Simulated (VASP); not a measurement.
## Converging a slab model of a single sheet of CrSBr

Wanted: the error that each setting leaves in the work function or ionisation potential of a single sheet of CrSBr.

Main program and level: VASP 6.6.1; LDA, spin-polarised from a ferromagnetic start; plane waves and PAW (Br, Cr, S), in the first sound run; inputs show where later runs differ.

## (1) The structure

The cell holds 6 atoms: 2 Br, 2 Cr and 2 S. Its edges and angles: a = 3.540 Å, b = 4.755 Å, c = 20.608 Å, α = 90.0°, β = 90.0°, γ = 90.0°. It derives from CrSBr. 1 sheet cut from a layered arrangement of the crystal. Vacuum lies along c.

Coordinates:

```xyz
6
Lattice="3.5405 0.0000 0.0000 0.0000 4.7555 0.0000 0.0000 0.0000 20.6079" Properties=species:S:1:pos:R:3
Br    1.7702    2.3777   13.1079
Br    0.0000    0.0000    7.5000
Cr    0.0000    2.3777   11.3218
Cr    1.7702    0.0000    9.2861
S     0.0000    0.0000   10.8957
S     1.7702    2.3777    9.7122
```

## (2) The base run

The base run sets the number that all others are held against.

INCAR reads:

```
SYSTEM = CrSBr
PREC = Normal
ENCUT = 350
EDIFF = 1E-06
NELM = 120
ISMEAR = 0
SIGMA = 0.05
LREAL = .FALSE.
ALGO = Normal
GGA = CA
NBANDS = 32
ISPIN = 2
MAGMOM = 0 0 3 3 0 0
LASPH = .TRUE.
LMAXMIX = 4
LORBIT = 11
LWAVE = .FALSE.
LCHARG = .FALSE.
KPAR = 4
IDIPOL = 3
LDIPOL = .TRUE.
DIPOL = 0.5 0.5 0.5
LVHAR = .TRUE.
LVACPOTAV = .TRUE.
NEDOS = 1500
```

POSCAR reads:

```
CrSBr
1.0
    3.5404561400      0.0000000000      0.0000000000
    0.0000000000      4.7554718500      0.0000000000
    0.0000000000      0.0000000000     20.6079277397
Br Cr S
2 2 2
Direct
    0.5000000000      0.5000000000      0.6360623880
    0.0000000000      0.0000000000      0.3639376120
    0.0000000000      0.5000000000      0.5493903630
    0.5000000000      0.0000000000      0.4506096370
    0.0000000000      0.0000000000      0.5287155500
    0.5000000000      0.5000000000      0.4712844500
```

KPOINTS reads:

```
Automatic mesh
0
Gamma
7 6 1
0 0 0
```

The projector-augmented-wave data sets are Br, Cr and S (PBE family, release 64).

Launch:

```sh
$ mpirun -np 4 vasp_std
```

What it wrote:

```text
[banner, memory and clock lines left out]
running    4 mpi-ranks, on    1 nodes
 distrk:  each k-point on    1 cores,    4 groups
 distr:  one band on    1 cores,    1 groups

 POSCAR found type information on POSCAR BrCrS
 POSCAR found :  3 types and       6 ions
|                                                                             |
|               ----> ADVICE to this user running VASP <----                  |
|                                                                             |
|     You enforced a specific xc type in the INCAR file but a different       |
|     [... a line on the potential file left out ...]
|     I HOPE YOU KNOW WHAT YOU ARE DOING!                                     |
|                                                                             |

 LDA part: xc-table for (Slater(with rela. corr.)+CA(PZ))
 , standard interpolation
 POSCAR, INCAR and KPOINTS ok, starting setup
 FFT: planning ... GRIDC
 FFT: planning ... GRID_SOFT
 FFT: planning ... GRID
 WAVECAR not read
 entering main loop
       N       E                     dE             d eps       ncg     rms          rms(c)
DAV:   1     0.288987288168E+03    0.28899E+03   -0.10297E+04  2048   0.682E+02
DAV:   2     0.114254028248E+02   -0.27756E+03   -0.25843E+03  2288   0.194E+02
DAV:   3    -0.397109667379E+02   -0.51136E+02   -0.49306E+02  2936   0.916E+01
DAV:   4    -0.421409359994E+02   -0.24300E+01   -0.24172E+01  2720   0.278E+01
DAV:   5    -0.422245859885E+02   -0.83650E-01   -0.83601E-01  2944   0.446E+00    0.192E+01
DAV:   6    -0.413464472685E+02    0.87814E+00   -0.31152E+01  3048   0.622E+01    0.214E+01
DAV:   7    -0.384289623314E+02    0.29175E+01   -0.13958E+01  3032   0.648E+01    0.870E+00
DAV:   8    -0.385464626855E+02   -0.11750E+00   -0.21114E+00  2544   0.602E+00    0.419E+00
DAV:   9    -0.383084384219E+02    0.23802E+00   -0.42096E-01  3136   0.959E+00    0.110E+00
DAV:  10    -0.383139458965E+02   -0.55075E-02   -0.86536E-02  3032   0.141E+00    0.674E-01
DAV:  11    -0.383124984913E+02    0.14474E-02   -0.48890E-03  3288   0.654E-01    0.224E-01
DAV:  12    -0.383125133064E+02   -0.14815E-04   -0.93683E-04  3280   0.373E-01    0.113E-01
DAV:  13    -0.383127526365E+02   -0.23933E-03   -0.44968E-04  3224   0.118E-01    0.522E-02
DAV:  14    -0.383129084796E+02   -0.15584E-03   -0.70867E-05  3088   0.872E-02    0.260E-02
DAV:  15    -0.383130800047E+02   -0.17153E-03   -0.45409E-05  2608   0.241E-02    0.176E-02
DAV:  16    -0.383133251578E+02   -0.24515E-03   -0.31003E-05  2544   0.289E-02    0.134E-02
DAV:  17    -0.383134731059E+02   -0.14795E-03   -0.14799E-05  2400   0.135E-02    0.110E-02
DAV:  18    -0.383135778148E+02   -0.10471E-03   -0.95001E-06  2552   0.192E-02    0.452E-03
DAV:  19    -0.383136133486E+02   -0.35534E-04   -0.26515E-06  2304   0.811E-03    0.285E-03
DAV:  20    -0.383136234329E+02   -0.10084E-04   -0.27456E-07  1648   0.460E-03    0.192E-03
DAV:  21    -0.383136330906E+02   -0.96577E-05   -0.30644E-07  1720   0.246E-03    0.125E-03
DAV:  22    -0.383136398469E+02   -0.67563E-05   -0.23730E-07  1792   0.243E-03    0.715E-04
DAV:  23    -0.383136438121E+02   -0.39652E-05   -0.21878E-07  1792   0.209E-03    0.928E-04
DAV:  24    -0.383136485451E+02   -0.47330E-05   -0.13861E-07  1728   0.169E-03    0.392E-04
DAV:  25    -0.383136515717E+02   -0.30267E-05   -0.76090E-08  1704   0.110E-03    0.271E-04
DAV:  26    -0.383136532831E+02   -0.17114E-05   -0.28264E-08  1632   0.842E-04    0.243E-04
DAV:  27    -0.383136546321E+02   -0.13490E-05   -0.27448E-08  1640   0.622E-04    0.780E-05
DAV:  28    -0.383136549627E+02   -0.33055E-06   -0.92235E-09  1632   0.535E-04
|                                                                             |
|           W    W    AA    RRRRR   N    N  II  N    N   GGGG   !!!           |
|           W    W   A  A   R    R  NN   N  II  NN   N  G    G  !!!           |
|           W    W  A    A  R    R  N N  N  II  N N  N  G       !!!           |
|           W WW W  AAAAAA  RRRRR   N  N N  II  N  N N  G  GGG   !            |
|           WW  WW  A    A  R   R   N   NN  II  N   NN  G    G                |
|           W    W  A    A  R    R  N    N  II  N    N   GGGG   !!!           |
|                                                                             |
|     Did not find any points to average over, which means that no vacuum     |
|     field-free region was found. Please increase the size of  your cell     |
|     in the dimension of the dipole correction to obtain accurate            |
|     workfunction values.                                                    |
|                                                                             |

   1 F= -.38313655E+02 E0= -.38313653E+02  d E =-.293426E-05  mag=     6.0000
```

Elapsed: 24 s, on 4 MPI ranks of Intel Xeon 6975P-C (Granite Rapids), shared host; peak memory 1.1 GiB; 90 s of CPU time.

Lines that name or quote the potential files are left out of all logs, and their timing lines are given in words.

Parts of OUTCAR (step 2):

```text
ion  position               nearest neighbor table
   1  0.500  0.500  0.636-   3 2.51   3 2.51
   2  0.000  0.000  0.364-   4 2.51   4 2.51
   3  0.000  0.500  0.549-   6 2.39   6 2.39   5 2.42   5 2.42   1 2.51   1 2.51
   4  0.500  0.000  0.451-   5 2.39   5 2.39   6 2.42   6 2.42   2 2.51   2 2.51
   5  0.000  0.000  0.529-   4 2.39   4 2.39   3 2.42   3 2.42
   6  0.500  0.500  0.471-   3 2.39   3 2.39   4 2.42   4 2.42

  LATTYP: Found a simple orthorhombic cell.
 ALAT       =     3.5404561400
 B/A-ratio  =     1.3431805570
 C/A-ratio  =     5.8206984990

 Subroutine GETGRP returns: Found  8 space group operations
 (whereof  4 operations were pure point group operations)

The static configuration has the point symmetry C_2v.
 The point group associated with its full space group is D_2h.

 Found     16 irreducible k-points:

   k-points           NKPTS =     16   k-points in BZ     NKDIM =     16   number of bands    NBANDS=     32

   dimension x,y,z NGX =    16 NGY =   24 NGZ =   96
   dimension x,y,z NGXF=    32 NGYF=   48 NGZF=  192

   ENCUT  =  350.0 eV  25.72 Ry    5.07 a.u.   5.40  7.25 31.44*2*pi/ulx,y,z

   NELECT =      38.0000    total number of electrons

 k-points in reciprocal lattice and weights: Automatic mesh
   0.00000000  0.00000000  0.00000000       0.024
   0.14285714  0.00000000  0.00000000       0.048
   0.28571429  0.00000000  0.00000000       0.048
   0.42857143  0.00000000  0.00000000       0.048
   0.00000000  0.16666667  0.00000000       0.048
   0.14285714  0.16666667  0.00000000       0.095
   0.28571429  0.16666667  0.00000000       0.095
   0.42857143  0.16666667  0.00000000       0.095
   0.00000000  0.33333333  0.00000000       0.048
[...]
0.28571429  0.50000000  0.00000000       0.048
   0.42857143  0.50000000  0.00000000       0.048

 dipolmoment           0.000000      0.000000      0.000000 electrons x Angstroem

 average (electrostatic) potential at core
       1 -67.8864       2 -67.8864       3 -50.7849       4 -50.7849       5 -93.9594
       6 -93.9594

 E-fermi :  -2.4869

 spin component 1
 k-point     1 :       0.0000    0.0000    0.0000
  band No.  band energies     occupation
    ...
     18      -3.6082      1.00000
     19      -3.5539      1.00000
     20      -3.4527      1.00000
     21      -2.9354      1.00000
     22      -2.6037      0.99952
     23      -2.3673      0.00036
     24      -2.1710      0.00000
     25      -0.8901      0.00000
     26      -0.8365      0.00000
     27       1.9387      0.00000
    ...

 k-point     2 :       0.1429    0.0000    0.0000
  band No.  band energies     occupation
    ...
     18      -3.5197      1.00000
     19      -3.2864      1.00000
     20      -3.1710      1.00000
     21      -2.9220      1.00000
     22      -2.6917      1.00000
     23      -2.2962      0.00000
     24      -2.1986      0.00000
     25      -1.4082      0.00000
     26      -1.1907      0.00000
     27       2.3981      0.00000
    ...

 k-point     3 :       0.2857    0.0000    0.0000
  band No.  band energies     occupation
    ...
     18      -3.4171      1.00000
     19      -3.2462      1.00000
     20      -3.0523      1.00000
     21      -2.9436      1.00000
     22      -2.8991      1.00000
     23      -2.3050      0.00000
     24      -2.2920      0.00000
     25      -1.4339      0.00000
     26      -1.3653      0.00000
     27       2.7927      0.00000
    ...

 k-point     4 :       0.4286    0.0000    0.0000
  band No.  band energies     occupation
    ...
     18      -3.4258      1.00000
     19      -3.3541      1.00000
     20      -3.2612      1.00000
     21      -3.1198      1.00000
     22      -2.9712      1.00000
     23      -2.3503      0.00006
     24      -2.3240      0.00000
     25      -1.0734      0.00000
     26      -1.0207      0.00000
     27       2.5220      0.00000
    ...

 k-point     5 :       0.0000    0.1667    0.0000
  band No.  band energies     occupation
    ...
     18      -3.4687      1.00000
     19      -3.4518      1.00000
     20      -3.2777      1.00000
     21      -3.1899      1.00000
     22      -3.0496      1.00000
     23      -1.8149      0.00000
     24      -1.1682      0.00000
     25      -0.8481      0.00000
     26      -0.7732      0.00000
     27       2.2787      0.00000
    ...

 k-point     6 :       0.1429    0.1667    0.0000
  band No.  band energies     occupation
    ...
     18      -3.5060      1.00000
     19      -3.2675      1.00000
     20      -3.1709      1.00000
     21      -3.1102      1.00000
     22      -3.0428      1.00000
     23      -1.7926      0.00000
     24      -1.3444      0.00000
     25      -1.1641      0.00000
     26      -1.1201      0.00000
     27       2.6262      0.00000
    ...

  Total       -4.8940048     -4.4636576     -3.8520806      0.0000000      0.0000000      0.0000000
  in kB      -22.5989269    -20.6117231    -17.7876590      0.0000000      0.0000000      0.0000000
  external PRESSURE =     -20.3327696 kB  Pullay stress =       0.0000000 kB

  energy-cutoff  :      350.00
  volume of cell :      346.97
      direct lattice vectors                 reciprocal lattice vectors
     3.540456140  0.000000000  0.000000000     0.282449481  0.000000000  0.000000000
     0.000000000  4.755471850  0.000000000     0.000000000  0.210284075  0.000000000
     0.000000000  0.000000000 20.607927740     0.000000000  0.000000000  0.048525015

 POSITION                                       TOTAL-FORCE (eV/Angst)
 -----------------------------------------------------------------------------------
      1.77023      2.37774     13.10793         0.000000      0.000000     -0.516598
      0.00000      0.00000      7.50000         0.000000      0.000000      0.516598
      0.00000      2.37774     11.32180         0.000000      0.000000     -0.149919
      1.77023      0.00000      9.28613         0.000000      0.000000      0.149919
      0.00000      0.00000     10.89573         0.000000      0.000000     -0.472674
      1.77023      2.37774      9.71220         0.000000      0.000000      0.472674
 -----------------------------------------------------------------------------------
    total drift:                                0.000000      0.000000      0.000000

  FREE ENERGIE OF THE ION-ELECTRON SYSTEM (eV)
  ---------------------------------------------------
  free  energy   TOTEN  =       -38.3136549627 eV

  energy  without entropy=      -38.3136520284  energy(sigma->0) =      -38.31365350

 vacuum level on the upper side and lower side of the slab         3.326         3.326

 total charge
# of ion       s       p       d       tot
------------------------------------------
    1        1.606   3.197   0.021   4.823
    2        1.606   3.197   0.021   4.823
    3        0.369   0.507   4.258   5.134
    4        0.369   0.507   4.258   5.134
    5        1.324   2.355   0.000   3.679
    6        1.324   2.355   0.000   3.679
--------------------------------------------------
tot          6.596  12.119   8.558  27.273

 magnetization (x)
# of ion       s       p       d       tot
------------------------------------------
    1        0.001   0.014   0.006   0.021
    2        0.001   0.014   0.006   0.021
    3        0.037   0.037   2.837   2.912
    4        0.037   0.037   2.837   2.912
    5       -0.005  -0.096   0.000  -0.101
    6       -0.005  -0.096   0.000  -0.101
--------------------------------------------------
tot          0.065  -0.088   5.686   5.663

[... 6 further parts left out ...]
```

The magnetic state follows from one typed start and may not be the lowest. The gap is read on the k-mesh alone, so it is an upper bound where the band edges lie off the mesh. The PAW data sets were made with PBE, though LDA sets exist; this is a small mismatch. The data set Cr keeps the semicore shell frozen, which is cheaper and a little less accurate.

Numbers from this step:

```yaml
electronic_cycles: 28
electrons: 38
free_energy_toten: -38.31 eV
fermi_energy: -2.487 eV
moment_of_the_cell_from_the_last_line_of_the_log: 6 μB
labelled_metallic_from_the_levels_on_this_mesh: no
dipole_moment: 0, 0, 0 e·Å
vacuum_levels: 3.326, 3.326 eV
ionisation_potentials_of_the_upper_and_lower_face: 5.930, 5.930 eV
electron_affinities_of_the_upper_and_lower_face: 5.693, 5.693 eV
highest_filled_level_below_the_vacuum: 5.930 eV
gap_on_the_k_mesh: 0.2364 eV
least_direct_gap_on_the_k_mesh: 0.2364 eV
```

Spin moment in the PAW sphere by atom:

```tsv
atom	spin moment in the PAW sphere (μB)
Br1	0.02
Br2	0.02
Cr3	2.91
Cr4	2.91
S5	-0.10
S6	-0.10
```

Zero at the Fermi level. Table of planar average of the electrostatic potential by height:

height (Å), planar average of the electrostatic potential (eV) and a bar from the least value:
```
      0.0        5.8 ##############################
      0.5        5.8 ##############################
      1.0        5.8 ##############################
      1.5        5.8 ##############################
      2.0        5.8 ##############################
      2.5        5.8 ##############################
      3.0        5.8 ##############################
      3.5        5.8 ##############################
      4.0        5.8 ##############################
      4.5        5.8 ##############################
      5.0        5.8 ##############################
      5.5        5.8 ##############################
      6.0        5.6 ##############################
      6.5        4.5 ############################
      7.0       -0.4 ##################
      7.5       -3.1 #############
      8.0       -1.4 #################
      8.5        1.0 #####################
      9.0       -3.4 #############
      9.5       -9.9 #
     10.0       -7.8 #####
     10.5       -6.7 #######
     11.0      -10.3 
     11.5       -5.1 ##########
     12.0        0.4 ####################
     12.5       -0.4 ##################
     13.0       -3.1 #############
     13.5       -1.5 ################
     14.0        3.9 ##########################
     14.5        5.4 #############################
     15.0        5.7 ##############################
     15.5        5.8 ##############################
     16.0        5.8 ##############################
     16.5        5.8 ##############################
     17.0        5.8 ##############################
     17.5        5.8 ##############################
     18.0        5.8 ##############################
     18.5        5.8 ##############################
     19.0        5.8 ##############################
     19.5        5.8 ##############################
     20.0        5.8 ##############################
     20.5        5.8 ##############################
```

Density of states in the PAW spheres, an atom over height of the layer and energy from the Fermi level.

Ten even steps from '0' (0.00 states/eV) to '9' (2.71 states/eV), each cell a mean:
```
000000
000000
030030
190091
060060
111111
322223
322223
421124
431134
221122
232232
221122
112211
011110
011110
000000
000000
000000
000000
000000
000000
```
Columns: height of the layer (Å) from 7.5 to 13.1 (not evenly spaced); rows upwards: energy from the Fermi level (eV) from -7.9 to 0.5.

Force by atom:

```tsv
atom	x (eV/Å)	y (eV/Å)	z (eV/Å)	size
Br1	0.000	0.000	-0.517	0.517
Br2	0.000	0.000	0.517	0.517
Cr3	0.000	0.000	-0.150	0.150
Cr4	0.000	0.000	0.150	0.150
S5	0.000	0.000	-0.473	0.473
S6	0.000	0.000	0.473	0.473
```

The highest filled level lies 5.93 eV below the vacuum at the upper face.

Only the dipole across the slab is computed (IDIPOL = 3); zeros along the plane are no results.

The map of layer states is cut here 0.5 eV above the Fermi level, so it leaves out the states above that.

[end of part 1 of 5]

[Lines on the potential files, build, host, timing and source positions are cut from VASP's logs without a mark.]

[Logs are printed without paths, hosts, clocks, repeated set-up lines and the standing remarks that a program may print on its own settings, such as how far it seeks lower states.]

[Hosts, paths, dates, database ids (printed as entryN), source tags and the programs' standing remarks are cut or masked in the printed files.]

[In band tables of VASP the shares of atoms and orbitals are scaled to a sum of 1 inside the atoms' spheres.]

[Runs that stopped without an error message from VASP are left out.]
